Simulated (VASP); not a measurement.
# Be3N2 (R3m) in VASP: a series of runs, part 2 of 2

VASP 6.6.1. Earlier steps stand in the parts before.

### Step 3. Single point, PBEsol

File INCAR:

```
  PREC = Accurate
  ENCUT = 520
  EDIFF = 1E-6
  ISMEAR = 0
  SIGMA = 0.02
  LREAL = False
  LASPH = True
  NELM = 60
  ALGO = Normal
  ISIF = 2
  LWAVE = False
  LCHARG = False
  GGA = PS
  NBANDS = 16
```

File KPOINTS:

```
Automatic mesh
0
Gamma
  9 9 9
```

File POSCAR:

```
Be3N2
1.0
    1.4198050600      0.8197248300      4.8662156600
   -1.4198050600      0.8197248300      4.8662156600
    0.0000000000     -1.6394496600      4.8662156600
Be N
3 2
Direct
    0.8590010805      0.8590010805      0.8590010805
    0.3176945601      0.3176945601      0.3176945601
    0.0888067704      0.0888067704      0.0888067704
    0.2041626799      0.2041626799      0.2041626799
    0.7084349107      0.7084349107      0.7084349107
```

Potentials or basis: VASP PAW PBE potentials, release 64 (Be, N).

The run is started by

```console
> cat potpaw_PBE.64/Be/POTCAR potpaw_PBE.64/N/POTCAR > POTCAR
> mpirun -np 1 vasp_std > vasp.out
```

OUTCAR:

```text
PREC = Accurate
   ENCUT = 520
   EDIFF = 1E-6
   ISMEAR = 0
   LREAL = False
   LASPH = True
   NELM = 60
   ISIF = 2
   GGA = PS

 ion  position               nearest neighbor table
   1  0.859  0.859  0.859-   4 1.65   4 1.65   4 1.65   3 2.23   3 2.23   3 2.23
   2  0.318  0.318  0.318-   4 1.66   5 1.84   5 1.84   5 1.84   3 2.24   3 2.24   3 2.24
   3  0.089  0.089  0.089-   4 1.68   5 1.78   5 1.78   5 1.78   1 2.23   1 2.23   1 2.23   2 2.24
                             2 2.24   2 2.24
   4  0.204  0.204  0.204-   1 1.65   1 1.65   1 1.65   2 1.66   3 1.68
   5  0.708  0.708  0.708-   3 1.78   3 1.78   3 1.78   2 1.84   2 1.84   2 1.84

  LATTYP: Found a trigonal (rhomboedric) cell.
 ALAT       =     5.1349634911
 COS(alpha) =     0.8470981599

  Lattice vectors:

 A1 = (   1.4198050600,   0.8197248300,   4.8662156600)
 A2 = (  -1.4198050600,   0.8197248300,   4.8662156600)
 A3 = (   0.0000000000,  -1.6394496600,   4.8662156600)

Analysis of symmetry for initial positions (statically):
=====================================================================
 Subroutine PRICEL returns:
 Original cell was already a primitive cell.

[... 175 lines left out ...]

 E-fermi :   6.0380     XC(G=0): -11.5318

 val. band max:        5.8875721702   @ k =   0.0000   0.0000   0.0000
 cond. band min:       8.7090857547   @ k =  -0.4444  -0.4444   0.1111
 fundamental gap:      2.8215135845
 Fermi energy:         6.0379790624

 k-point     1 :       0.0000    0.0000    0.0000
  band No.  band energies     occupation
      1     -10.5525      2.00000
      2      -8.3309      2.00000
      3      -1.7614      2.00000
      4       4.6882      2.00000
      5       4.6882      2.00000
      6       5.4306      2.00000
[... 433 lines left out ...]
      3      -1.6031      2.00000
      4       0.2767      2.00000
      5       2.2214      2.00000
      6       2.4314      2.00000
[... 8 lines left out ...]
     15      20.8678      0.00000
     16      20.9191      0.00000

 [... further k-points ...]
[... 5 lines left out ...]
  --------------------------------------------------------------------------------------
  -------------------------------------------------------------------------------------
  Total       -0.1142448     -0.1142448     -0.2071622      0.0000000      0.0000000      0.0000000
  in kB       -5.3865134     -5.3865133     -9.7674597      0.0000000      0.0000000      0.0000000
  external PRESSURE =      -6.8468288 kB  Pullay stress =       0.0000000 kB

 VOLUME and BASIS-vectors are now :
 -----------------------------------------------------------------------------
  energy-cutoff  :      520.00
  volume of cell :       33.98
      direct lattice vectors                 reciprocal lattice vectors
     1.419805060  0.819724830  4.866215660     0.352161021  0.203320261  0.068499499
    -1.419805060  0.819724830  4.866215660    -0.352161021  0.203320261  0.068499499
     0.000000000 -1.639449660  4.866215660     0.000000000 -0.406640523  0.068499499

 POSITION                                       TOTAL-FORCE (eV/Angst)
 -----------------------------------------------------------------------------------
      0.00000      0.00000     12.54025         0.000000      0.000000      0.005102
      0.00000      0.00000      4.63791         0.000000      0.000000     -0.039361
      0.00000      0.00000      1.29646         0.000000     -0.000000      0.030407
      0.00000      0.00000      2.98050         0.000000      0.000000      0.007255
      0.00000      0.00000     10.34219         0.000000      0.000000     -0.003403
 -----------------------------------------------------------------------------------
    total drift:                                0.000000      0.000000      0.000278

  FREE ENERGIE OF THE ION-ELECTRON SYSTEM (eV)
  ---------------------------------------------------
  free  energy   TOTEN  =       -34.7050816101 eV

  energy  without entropy=      -34.7050816101  energy(sigma->0) =      -34.70508161
```

OSZICAR:

```text
N       E                     dE             d eps       ncg     rms          rms(c)
DAV:   1     0.376941794321E+02    0.37694E+02   -0.76866E+03  2728   0.928E+02
DAV:   2    -0.343693506831E+02   -0.72064E+02   -0.66267E+02  3832   0.217E+02
DAV:   3    -0.375974083512E+02   -0.32281E+01   -0.32115E+01  3816   0.444E+01
DAV:   4    -0.376233677350E+02   -0.25959E-01   -0.25954E-01  3072   0.465E+00
DAV:   5    -0.376236344804E+02   -0.26675E-03   -0.26674E-03  3768   0.388E-01    0.943E+00
DAV:   6    -0.347920979117E+02    0.28315E+01   -0.57874E+00  3752   0.182E+01    0.349E+00
DAV:   7    -0.347419530001E+02    0.50145E-01   -0.58192E-01  3496   0.564E+00    0.259E+00
DAV:   8    -0.347139051773E+02    0.28048E-01   -0.11137E-01  3952   0.268E+00    0.730E-01
DAV:   9    -0.347050702980E+02    0.88349E-02   -0.20311E-02  3672   0.120E+00    0.236E-01
DAV:  10    -0.347050460984E+02    0.24200E-04   -0.25277E-03  3600   0.389E-01    0.807E-02
DAV:  11    -0.347050786940E+02   -0.32596E-04   -0.71792E-05  3712   0.747E-02    0.180E-02
DAV:  12    -0.347050811774E+02   -0.24834E-05   -0.11664E-05  3448   0.318E-02    0.873E-03
DAV:  13    -0.347050816101E+02   -0.43273E-06   -0.28443E-06  3304   0.127E-02
   1 F= -.34705082E+02 E0= -.34705082E+02  d E =-.849139E-29
```

stdout:

```text
POSCAR found type information on POSCAR BeN
 POSCAR found :  2 types and       5 ions
 scaLAPACK will be used
 -----------------------------------------------------------------------------
|                                                                             |
|                                                                             |
|     You enforced a specific xc type in the INCAR file but a different       |
|     I HOPE YOU KNOW WHAT YOU ARE DOING!                                     |
|                                                                             |
 -----------------------------------------------------------------------------

 LDA part: xc-table for (Slater+PW92), standard interpolation
 POSCAR, INCAR and KPOINTS ok, starting setup
 FFT: planning ... GRIDC
 FFT: planning ... GRID_SOFT
 FFT: planning ... GRID
 WAVECAR not read
 entering main loop
```

Run time: 3.5 min. Hardware: 1 thread of AMD EPYC 7R13, shared host; peak memory 0.21 GiB.

Results:

| Property | Result |
| --- | --- |
| Free energy | -34.7051 eV |
| Pressure | -0.7 GPa |
| Largest force | 0.039 eV/Å |
| Band gap on the k mesh | 2.82 eV, indirect (least direct gap 3.97 eV) |

Forces in eV/Å, atoms in the order of the input:
```
Be   0.000  0.000  0.005
Be   0.000  0.000 -0.039
Be   0.000  0.000  0.030
N    0.000  0.000  0.007
N    0.000  0.000 -0.003
```

Stress tensor (GPa, compression positive):
```
-0.54  0.00  0.00
 0.00 -0.54  0.00
 0.00  0.00 -0.98
```

Caveat: the PAW data sets were made with another functional, which shifts forces and pressure a little. As with any semilocal functional, this PBEsol gap is likely too small.

### Step 4. Single point, BLYP

File INCAR:

```
PREC = Accurate ; ENCUT = 520
EDIFF = 1E-6 ; ISMEAR = 0
SIGMA = 0.02 ; LREAL = F
LASPH = T ; NELM = 100
ALGO = Normal ; ISIF = 2
LWAVE = F ; LCHARG = T
GGA = B5 ; ALDAX = 1.0
AGGAX = 1.0 ; AGGAC = 1.0
ALDAC = 0.0 ; LELF = T
LVHAR = T ; NBANDS = 16
```

File KPOINTS:

```
regular mesh
0
Gamma
  9 9 9
```

POSCAR is that of step 3.

The run is started by

```console
> cat potpaw_PBE.64/Be/POTCAR potpaw_PBE.64/N/POTCAR > POTCAR
> mpirun -np 1 vasp_std > vasp.out
```

Wall time 4.3 min (1 thread of AMD EPYC 7R13, shared host); peak memory 0.21 GiB.

The run converged. Its results:

```
Free energy            : -31.3217 eV
Pressure               : 4.7 GPa
Largest force          : 0.108 eV/Å
Band gap on the k mesh : 3.38 eV, indirect (least direct gap 4.47 eV)
```

Forces in eV/Å, atoms in the order of the input:
```
Be   0.000  0.000  0.108
Be   0.000  0.000 -0.089
Be   0.000  0.000  0.020
N    0.000  0.000 -0.006
N    0.000  0.000 -0.033
```

Stress tensor (GPa, compression positive):
```
4.52 0.00 0.00
0.00 4.52 0.00
0.00 0.00 5.04
```

Levels at points of the mesh, in eV from the valence-band top:
| k point | band 4 | band 5 | band 6 | band 7 | band 8 | band 9 | band 10 | band 11 | band 12 | band 13 |
| --- | --- | --- | --- | --- | --- | --- | --- | --- | --- | --- |
| (0.00, 0.00, 0.00) | -1.17 | -1.17 | -0.43 | 0.00 | 0.00 | 6.44 | 8.09 | 8.48 | 8.48 | 11.10 |

Caveat: the PAW data sets were made with another functional, which shifts forces and pressure a little. A k mesh can miss the band edges.

### Step 5. Overview

```csv
level,potentials or basis,gap on the mesh (eV),pressure (GPa),largest force (eV/Å)
LDA,"VASP PAW LDA potentials, release 64 (Be, N)",2.88,-7.0,0.06
PBEsol,"VASP PAW PBE potentials, release 64 (Be, N)",2.82,-0.7,0.04
BLYP,"VASP PAW PBE potentials, release 64 (Be, N)",3.38,4.7,0.11
```

Alike in all rows: task single point; no spin polarisation; cell as given; k mesh 9 × 9 × 9; cutoff (eV) 520; smearing gaussian 0.02 eV.

Caveats: the PAW data sets were made with another functional, which shifts forces and pressure a little (some runs).

Total energies depend on the potentials used, so only differences within one code and one set of settings carry meaning.
